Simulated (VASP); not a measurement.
MnAu, 2 atoms in the cell. Symmetry: P4/mmm, No. 123, tetragonal system. Conventional cell: a = 3.189 Å, b = 3.189 Å, c = 3.310 Å, α = 90.00°, β = 90.00°, γ = 90.00°. Around Au (site symmetry 4/mmm) lie 8 Mn at 2.80 Å and 4 Au at 3.19 Å. Mn (site symmetry 4/mmm) has 8 Au at 2.80 Å and 4 Mn at 3.19 Å as nearest neighbours. The cell comes from a database or a generator and needn't be the stable form of this composition.

| Item | Value |
| --- | --- |
| Program | VASP 6.6.1 |
| Task | single point |
| Functional | PBE |
| Potentials or basis | VASP PAW PBE potentials, release 64 (Au, Mn_pv) |
| Cutoff | 520 eV |
| k mesh | 8 × 8 × 8 |
| Occupations | fermi-dirac, width 0.05 eV |
| Spin | collinear spin, ferromagnetic start |
| Starting moments | [0.0, 4.0] μB |
| Further INCAR settings | ALGO = Normal; EDIFF = 1e-07; NBANDS = 23 |

Potentials or basis: VASP PAW PBE potentials, release 64 (Au, Mn_pv).

The run is started by

```bash
$ cat potpaw_PBE.64/Au/POTCAR potpaw_PBE.64/Mn_pv/POTCAR > POTCAR
$ mpirun -np 1 vasp_std > vasp.out
```

Hardware: 1 thread of Intel(R) Xeon(R) Platinum 8488C (Sapphire Rapids), with other jobs on the host.

Estimate the wall time of this run.

Run time: 70 s on 1 thread of Intel(R) Xeon(R) Platinum 8488C (Sapphire Rapids) (shared host), peak memory 0.22 GiB. Counts: scf iterations 16, k points 75.
